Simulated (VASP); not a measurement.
# Li7Be8H24 (a cell with a defect) in VASP: a series of runs

The runs below take Li7Be8H24 (a cell with a defect) through single point, with PBE+D3(BJ).

The COD entry that gives the cell may itself be a prediction, so a difference from it is no test against experiment.

Everything below comes from runs of VASP 6.6.1. Logs are shortened: lines on timing, memory, paths and dates and some standing lists are left out, and cuts for length are marked.

## Step 1: The crystal as given

The cell holds a defect, 39 atoms: a = 7.767 Å, b = 6.390 Å, c = 7.840 Å, α = 65.23°, β = 48.34°, γ = 66.43°.

## Step 2: Single point, PBE+D3(BJ)

Input file INCAR:

```
SYSTEM = Li7Be8H24
PREC     = Accurate       ! precision mode
ENCUT    = 520            ! plane-wave cutoff, eV
EDIFF    = 1E-6           ! SCF threshold, eV
ISMEAR   = -1             ! smearing method
SIGMA    = 0.05           ! smearing width, eV
LREAL    = Auto         
LASPH    = .TRUE.         ! aspherical terms in the spheres
NELM     = 100            ! most SCF steps
ALGO     = Fast           ! electronic algorithm
ISIF     = 2              ! what is computed and relaxed
LWAVE    = .FALSE.        ! write WAVECAR
LCHARG   = .FALSE.        ! write CHGCAR
GGA      = PE             ! functional
IVDW     = 12             ! dispersion correction
NELECT   = 62.0         
NBANDS   = 56             ! bands
```

Input file KPOINTS:

```
Automatic mesh
0
G
  2 2 2
  0 0 0
```

Input file POSCAR:

```
Li7Be8H24
1.0
    0.0000000000      6.3622930000      4.4545040000
    4.5814610000      0.0000000000      4.4545040000
    4.5814610000      6.3622930000      0.0000000000
Li Be H
7 8 24
Direct
    0.4146780339      0.1118901318      0.3442307432
    0.5731797824      0.3727616737      0.6918987043
    0.9028194734      0.0858203392      0.8047252750
    0.1088945371      0.4025204262      0.1606623663
    0.0442180084      0.9079643221      0.1917503759
    0.4439084519      0.6239320978      0.3309379753
    0.5590318398      0.9170247537      0.6694560654
    0.2512961459      0.2908742057      0.7562808393
    0.7853315578      0.2454678309      0.2188818602
    0.0035557307      0.0234730923      0.4773715073
    0.4662455607     -0.0228067401      0.0288746735
    0.7647750655      0.7370756457      0.2119011109
    0.2177538066      0.7537797244      0.7562189419
    0.5112662185      0.5249434246     -0.0024245163
    0.0013074732      0.4952910257      0.4996754271
    0.3110625579      0.0149670068      0.6630044962
    0.0280620521      0.8048252907      0.0072082506
    0.2729440610      0.9315222500      0.2806456589
    0.4529640280      0.2617507865      0.0453783149
    0.2584809634      0.4814891882      0.8177033620
    0.5033591991      0.7082908522      0.4762876043
    0.2282429471      0.5085618689      0.2730228701
    0.0802958061      0.2274376699      0.4562088786
    0.8894782448      0.5707292216      0.3763704044
    0.6067637400      0.3544431643      0.1749512800
    0.9261297414      0.1559660430      0.3179657443
    0.6196420574      0.9024578218      0.1190067285
    0.8013897791      0.4992937538      0.1971653016
    0.5004290106      0.2831599142      0.5583402099
    0.7728050985      0.4185508863      0.7645651546
    0.9094792714      0.7816180989      0.5313691775
    0.6981821398      1.0033541031      0.3288846740
    0.9923278511      0.2195691413      1.0008057566
    0.7478563393      0.0337795061      0.7129691838
    0.5432696097      0.7441913511      0.9990516886
    0.3463494191      0.0804321036      0.9221083524
    0.0786739475      0.8460979239      0.6704270449
    0.4318650905      0.6412959169      0.8546679252
    0.1729365322      0.3836237492      0.6150969645
```

Potentials or basis: VASP PAW PBE potentials, release 64 (Li_sv, Be, H).

On the command line:

```bash
cat potpaw_PBE.64/Li_sv/POTCAR potpaw_PBE.64/Be/POTCAR potpaw_PBE.64/H/POTCAR > POTCAR
mpirun -np 1 vasp_std > vasp.out
```

OUTCAR:

```text
SYSTEM = Li7Be8H24
   PREC = Accurate
   ENCUT = 520
   EDIFF = 1E-6
   ISMEAR = -1
   LREAL = Auto
   LASPH = .TRUE.
   NELM = 100
   ISIF = 2
   GGA = PE
   IVDW = 12
   NELECT = 62.0
 IVDW          = 12

 ion  position               nearest neighbor table
   1  0.415  0.112  0.344-
   2  0.573  0.373  0.692-   8 2.43
   3  0.903  0.086  0.805-  10 2.30  13 2.43
   4  0.109  0.403  0.161-  15 2.47
   5  0.044  0.908  0.192-   9 2.26  10 2.43
   6  0.444  0.624  0.331-  12 2.32  11 2.45
   7  0.559  0.917  0.669-
   8  0.251  0.291  0.756-  39 1.42  29 1.47  20 1.52   2 2.43
   9  0.785  0.245  0.219-  33 1.38  25 1.48  26 1.54  32 1.59  28 1.61   5 2.26
  10  0.004  0.023  0.477-  26 1.53  23 1.55  34 1.57  18 1.61   3 2.30   5 2.43
  11  0.466  0.977  0.029-  35 1.42  36 1.44  18 1.47  27 1.59   6 2.45
  12  0.765  0.737  0.212-  28 1.47  27 1.55   6 2.32
  13  0.218  0.754  0.756-  37 1.45  20 1.56  17 1.56   3 2.43
  14  0.511  0.525  0.998-  38 1.43  35 1.52
  15  0.001  0.495  0.500-  22 1.45  24 1.52  30 1.63   4 2.47
  16  0.311  0.015  0.663-
  17  0.028  0.805  0.007-  13 1.56
  18  0.273  0.932  0.281-  11 1.47  10 1.61
  19  0.453  0.262  0.045-
  20  0.258  0.481  0.818-   8 1.52  13 1.56
  21  0.503  0.708  0.476-
  22  0.228  0.509  0.273-  15 1.45
  23  0.080  0.227  0.456-  10 1.55
  24  0.889  0.571  0.376-  15 1.52
  25  0.607  0.354  0.175-   9 1.48
  26  0.926  0.156  0.318-  10 1.53   9 1.54
  27  0.620  0.902  0.119-  12 1.55  11 1.59
  28  0.801  0.499  0.197-  12 1.47   9 1.61
  29  0.500  0.283  0.558-   8 1.47
  30  0.773  0.419  0.765-  15 1.63
  31  0.909  0.782  0.531-
  32  0.698  0.003  0.329-   9 1.59
  33  0.992  0.220  0.001-   9 1.38
  34  0.748  0.034  0.713-  10 1.57
  35  0.543  0.744  0.999-  11 1.42  14 1.52
  36  0.346  0.080  0.922-  11 1.44
  37  0.079  0.846  0.670-  13 1.45
  38  0.432  0.641  0.855-  14 1.43
  39  0.173  0.384  0.615-   8 1.42

  LATTYP: Found a face centered orthorhombic cell.
 ALAT       =     8.9090080000
 B/A-ratio  =     1.0285008163
 C/A-ratio  =     1.4282831489

  Lattice vectors:

 A1 = (   4.5814610000,   6.3622930000,   0.0000000000)
 A2 = (   0.0000000000,   6.3622930000,   4.4545040000)
 A3 = (   4.5814610000,   0.0000000000,   4.4545040000)

Analysis of symmetry for initial positions (statically):
=====================================================================
 Subroutine PRICEL returns:
 Original cell was already a primitive cell.

 Routine SETGRP: Setting up the symmetry group for a
 face centered orthorhombic supercell.

 Subroutine GETGRP returns: Found  1 space group operations
 (whereof  1 operations were pure point group operations)
 out of a pool of  8 trial point group operations.

The static configuration has the point symmetry C_1 .

Analysis of symmetry for dynamics (positions and initial velocities):
=====================================================================
 Subroutine PRICEL returns:
 Original cell was already a primitive cell.

 Routine SETGRP: Setting up the symmetry group for a
 face centered orthorhombic supercell.

 Subroutine GETGRP returns: Found  1 space group operations
 (whereof  1 operations were pure point group operations)
 out of a pool of  8 trial point group operations.

The dynamic configuration has the point symmetry C_1 .

 Subroutine INISYM returns: Found  1 space group operations
 (whereof  1 operations are pure point group operations),
 and found     1 'primitive' translations

----------------------------------------------------------------------------------------

                                     Primitive cell

  volume of cell :     259.6851

  direct lattice vectors                    reciprocal lattice vectors
     0.000000000  6.362293000  4.454504000    -0.109135492  0.078588019  0.112245943
     4.581461000  0.000000000  4.454504000     0.109135492 -0.078588019  0.112245943
     4.581461000  6.362293000  0.000000000     0.109135492  0.078588019 -0.112245943

  length of vectors
     7.766683855  6.390022753  7.840188589     0.175173582  0.175173582  0.175173582

  position of ions in fractional coordinates (direct lattice)
     0.414678034  0.111890132  0.344230743
     0.573179782  0.372761674  0.691898704
     0.902819473  0.085820339  0.804725275
     0.108894537  0.402520426  0.160662366
     0.044218008  0.907964322  0.191750376
     0.443908452  0.623932098  0.330937975
[... 31 lines left out ...]
     0.431865090  0.641295917  0.854667925
     0.172936532  0.383623749  0.615096964

  ion indices of the primitive-cell ions
   primitive index   ion index
                 1           1
                 2           2
                 3           3
                 4           4
                 5           5
                 6           6
[... 31 lines left out ...]
                38          38
                39          39

----------------------------------------------------------------------------------------

 KPOINTS: Automatic mesh

Automatic generation of k-mesh.
 Grid dimensions read from file:
 generate k-points for:    2    2    2

 Generating k-lattice:

  Cartesian coordinates                     Fractional coordinates (reciprocal lattice)
    -0.054567746  0.039294009  0.056122971     0.500000000 -0.000000000  0.000000000
     0.054567746 -0.039294009  0.056122971    -0.000000000  0.500000000  0.000000000
     0.054567746  0.039294009 -0.056122971     0.000000000  0.000000000  0.500000000

  Length of vectors
     0.087586791  0.087586791  0.087586791

  Shift w.r.t. Gamma in fractional coordinates (k-lattice)
     0.000000000  0.000000000  0.000000000

 Subroutine IBZKPT returns following result:
 ===========================================

 Found      8 irreducible k-points:

 Following reciprocal coordinates:
            Coordinates               Weight
  0.000000  0.000000  0.000000      1.000000
  0.500000  0.000000 -0.000000      1.000000
  0.000000  0.500000  0.000000      1.000000
  0.500000  0.500000  0.500000      1.000000
 -0.000000 -0.000000  0.500000      1.000000
  0.500000  0.500000  0.000000      1.000000
  0.500000  0.000000  0.500000      1.000000
  0.000000  0.500000  0.500000      1.000000
   k-points           NKPTS =      8   k-points in BZ     NKDIM =      8   number of bands    NBANDS=     56
   number of dos      NEDOS =    301   number of ions     NIONS =     39
   total plane-waves  NPLWV = 172800
   dimension x,y,z NGX =    60 NGY =   48 NGZ =   60
   dimension x,y,z NGXF=   120 NGYF=   96 NGZF=  120
   ions per type =               7   8  24
   NGX,Y,Z   is equivalent  to a cutoff of  12.84, 12.49, 12.72 a.u.
   NGXF,Y,Z  is equivalent  to a cutoff of  25.69, 24.98, 25.45 a.u.
 SYSTEM =  Li7Be8H24
   PREC   = accura    normal or accurate (medium, high low for compatibility)
   ISTART =      0    job   : 0-new  1-cont  2-samecut
   ICHARG =      2    charge: 1-file 2-atom 10-const
   ISPIN  =      1    spin polarized calculation?
   LNONCOLLINEAR =      F non collinear calculations
   LSORBIT =      F    spin-orbit coupling
   LASPH  =      T    aspherical Exc in radial PAW
   ENCUT  =  520.0 eV  38.22 Ry    6.18 a.u.  14.44 11.88 14.58*2*pi/ulx,y,z
   NELM   =    100;   NELMIN=  2; NELMDL= -5     # of ELM steps
   EDIFF  = 0.1E-05   stopping-criterion for ELM
   LREAL  =      T    real-space projection
   EDIFFG = 0.1E-04   stopping-criterion for IOM
   NSW    =      0    number of steps for IOM
   IBRION =     -1    ionic relax: 0-MD 1-quasi-New 2-CG
   NFREE  =      0    steps in history (QN), initial steepest desc. (CG)
   ISIF   =      2    stress and relaxation
   ISYM   =      2    0-nonsym 1-usesym 2-fastsym
   POTIM  = 0.5000    time-step for ionic-motion
   TEBEG  =    0.0;   TEEND  =   0.0 temperature during run
   PSTRESS=    0.0 pullay stress
   NELECT =      62.0000    total number of electrons
   NUPDOWN=      -1.0000    fix difference up-down
   EMIN   =  10.00;   EMAX   =-10.00  energy-range for DOS
   EFERMI =   0.00;   METHOD = LEGACY
   ISMEAR =    -1;   SIGMA  =   0.05  broadening in eV -4-tet -1-fermi 0-gaus
   EFERMI_NEDOS =   21; number of points for ismear=-14 and -15
   IALGO  =     68    algorithm
   IMIX   =      4    mixing-type and parameters
     AMIX     =   0.40;   BMIX     =  1.00
     AMIX_MAG =   1.60;   BMIX_MAG =  1.00
  volume/ion in A,a.u.               =       6.66        44.93
  Fermi-wavevector in a.u.,A,eV,Ry     =   1.015601  1.919207 14.033663  1.031445
  Thomas-Fermi vector in A             =   2.148896
   LORBIT       =      0    0 simple, 1 ext, 2 COOP (PROOUT), +10 PAW based schemes
   GGA     = PE    functional components
   LHFCALC =     F    Hartree Fock is set to
   AEXX    =    0.0000 exact exchange contribution
   IVDW    =    12    specifies the selected vdW correction
   LEPSILON=     F    determine dielectric tensor
   LRPA    =     F    only Hartree local field effects (RPA)
 non-spin polarized calculation
 RMM-DIIS sequential band-by-band and
  energy-cutoff  :      520.00
  volume of cell :      259.69
 maximum number of plane-waves:      7015
 NGX is ok and might be reduce to    60
   NGX = 29   NGY = 23   NGZ = 29

 number of electron      61.9999994 magnetization

 Free energy of the ion-electron system (eV)
  ---------------------------------------------------
  ext. energy  EPLUGINS =         0.00000000
  ---------------------------------------------------
  free energy    TOTEN  =      -123.93747825 eV

  energy without entropy =     -123.93747825  energy(sigma->0) =     -123.93747825

 E-fermi :   3.1437     XC(G=0):  -9.0407

 val. band max:        2.1642409513   @ k =   0.5000   0.0000   0.5000
 cond. band min:       4.1243212428   @ k =   0.0000   0.0000   0.0000
 fundamental gap:      1.9600802915
 Fermi energy:         3.1437137301

 k-point     1 :       0.0000    0.0000    0.0000
  band No.  band energies     occupation
      1     -44.1403      2.00000
      2     -44.1199      2.00000
      3     -44.0917      2.00000
      4     -44.0577      2.00000
      5     -44.0334      2.00000
      6     -43.9509      2.00000
[... 35 lines left out ...]
     42       6.9037      0.00000
     43       7.2100      0.00000
[... 280 lines left out ...]
      2     -44.1198      2.00000
      3     -44.0918      2.00000
      4     -44.0575      2.00000
      5     -44.0336      2.00000
      6     -43.9510      2.00000
[... 35 lines left out ...]
     42       7.3669      0.00000
     43       7.6760      0.00000
 [bands above 43 left out]

------------------------ aborting loop because EDIFF is reached ----------------------------------------

 Edisp (eV)   -5.38963

 E8    (eV) :    -1.7081

  FORCE on cell =-STRESS in cart. coord.  units (eV):
  Direction    XX          YY          ZZ          XY          YZ          ZX
  --------------------------------------------------------------------------------------
  -------------------------------------------------------------------------------------
  Total       1.49814     3.30279    -4.79303     0.53264     0.05624     0.04358
  in kB       9.24304    20.37722   -29.57153     3.28625     0.34700     0.26886
  external pressure =        0.02 kB  Pullay stress =        0.00 kB

 VOLUME and BASIS-vectors are now :
 -----------------------------------------------------------------------------
  energy-cutoff  :      520.00
  volume of cell :      259.69
      direct lattice vectors                 reciprocal lattice vectors
     0.000000000  6.362293000  4.454504000    -0.109135492  0.078588019  0.112245943
     4.581461000  0.000000000  4.454504000     0.109135492 -0.078588019  0.112245943
     4.581461000  6.362293000  0.000000000     0.109135492  0.078588019 -0.112245943

 POSITION                                       TOTAL-FORCE (eV/Angst)
 -----------------------------------------------------------------------------------
      2.08970      4.82840      2.34560         0.135638      0.034977      0.040068
      4.87770      8.04880      4.21370         0.096959      0.254284      0.386203
      4.08000     10.86390      4.40390         0.636899      0.109352      0.092149
      2.58020      1.71500      2.27810        -0.161641      0.072873      0.179735
      5.03830      1.50130      4.24150        -0.407066      0.218487     -0.211905
      4.37470      4.92980      4.75670        -0.261250     -0.118622     -0.635245
[... 31 lines left out ...]
      6.85370      8.18530      4.78040         0.058945     -0.433816     -0.021588
      4.57560      5.01370      2.47920         0.358003     -0.794782      0.184670
 -----------------------------------------------------------------------------------
    total drift:                                0.001414      0.002245      0.000060

  FREE ENERGIE OF THE ION-ELECTRON SYSTEM (eV)
  ---------------------------------------------------
  free  energy   TOTEN  =      -129.3271072623 eV

  energy  without entropy=     -129.3271072607  energy(sigma->0) =     -129.32710726
```

Run time: 17 min. Hardware: 1 thread of Intel Xeon Platinum 8259CL at 2.50GHz (Skylake/Cascade Lake), shared host; peak memory 0.44 GiB.

What came out:

* Free energy: -129.3271 eV
* Largest force: 1.192 eV/Å
* Band gap on the k mesh: 1.96 eV, indirect (least direct gap 2.44 eV)
* Dispersion energy per atom: -0.138 eV

Forces on the atoms (eV/Å):
```
Li   0.136  0.035  0.040
Li   0.097  0.254  0.386
Li   0.637  0.109  0.092
Li  -0.162  0.073  0.180
Li  -0.407  0.218 -0.212
Li  -0.261 -0.119 -0.635
Li  -0.204  0.094  0.243
Be  -0.359 -0.186 -0.321
Be   0.823 -0.462 -0.565
Be  -0.231  0.064 -0.872
Be   0.584  0.243  0.698
Be   0.633  0.686 -0.068
Be  -0.022  0.373  0.915
Be  -0.556  0.387 -0.609
Be   0.925 -0.100 -0.162
H   -0.077 -0.051 -0.956
H   -0.082 -0.308 -0.529
H    0.065 -0.189 -0.339
H   -0.212 -0.294 -0.135
H    0.513 -0.235 -0.267
H    0.042  0.074  0.116
H   -0.175 -0.054  1.177
H   -0.046  0.115 -0.389
H    0.351 -0.315 -0.180
H    0.157 -0.607  0.046
H    0.145  0.512  0.143
H   -0.352  0.676  0.521
H    0.044 -0.333  0.240
H   -0.237  0.170  0.174
H   -0.001  0.086  0.268
H   -0.627  0.233  0.283
H   -0.376  0.274  0.387
H   -0.861 -0.173  0.451
H    0.576  0.076  0.353
H   -0.739  0.217 -0.404
H    0.072 -0.309 -0.168
H   -0.228 -0.007 -0.065
H    0.059 -0.434 -0.022
H    0.358 -0.795  0.185
```

Caveat: the k mesh is coarse (spacing up to 0.55 Å⁻¹), so the values aren't converged; the cell carries a net charge on a neutralising background, which shifts energy and pressure; the cell is charged against a uniform background, so pressure and absolute levels hang on convention; the cutoff is under 1.25 times the usual one of these potentials, so pressure, stress and relaxed cells hold a basis-set (Pulay) error.

(Continued in part 2 of 2.)
